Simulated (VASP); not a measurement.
Crystal: LiRh.

```xyz
2
Lattice="2.6523 0.0000 0.0000 -1.3262 2.2970 0.0000 0.0000 0.0000 4.3266" Properties=species:S:1:pos:R:3 pbc="T T T"
Rh    1.3262    0.7657    0.0000
Li    0.0000    0.0000    2.1633
```

The cell comes from a database or a generator and needn't be the stable form of this composition.

| Item | Value |
| --- | --- |
| Program | VASP 6.6.1 |
| Task | relaxation of cell and atoms |
| Functional | PBEsol |
| Potentials or basis | VASP PAW PBE potentials, release 64 (Rh_pv, Li_sv) |
| Cutoff | 600 eV |
| k mesh | 11 × 11 × 6 |
| Occupations | fermi-dirac, width 0.05 eV |
| Spin | no spin polarisation |

At the start: pressure -2.9 GPa; volume 13.18 Å³/atom.

Task: Where does the relaxation end?

Result: Over 5 steps the energy falls by 3.3 meV/atom and the volume is 12.91 Å³/atom (-2.1 %); space group P-6m2 (No. 187, to 0.05 Å).

Step by step:
```tsv
step	energy change (eV)	largest force (eV/Å)	pressure (GPa)	volume (Å³)
1	0.0000	0.0000	-2.95	26.36
2	-0.0035	0.0000	2.21	25.44
3	-0.0067	0.0000	0.02	25.81
4	-0.0067	0.0000	0.07	25.80
5	-0.0067	0.0000	-0.03	25.82
```

Final structure:
```xyz
2
Lattice="2.6268 0.0000 0.0000 -1.3134 2.2749 0.0000 0.0000 0.0000 4.3205" Properties=species:S:1:pos:R:3 pbc="T T T"
Rh    1.3134    0.7583    0.0000
Li   -1.3134    2.2749    2.1603
```

Caveat: the cutoff is under 1.25 times the usual one of these potentials, so pressure, stress and relaxed cells hold a basis-set (Pulay) error; the PAW data sets were made with another functional, which shifts forces and pressure a little.

The PBEsol cell relaxation behind this (2 atoms in its input) took 26 s of wall time on one MPI rank of Intel Xeon 6975P-C (Granite Rapids). Command: `mpirun -np 1 vasp_std > vasp.out`. The host was shared, so the time is rough.
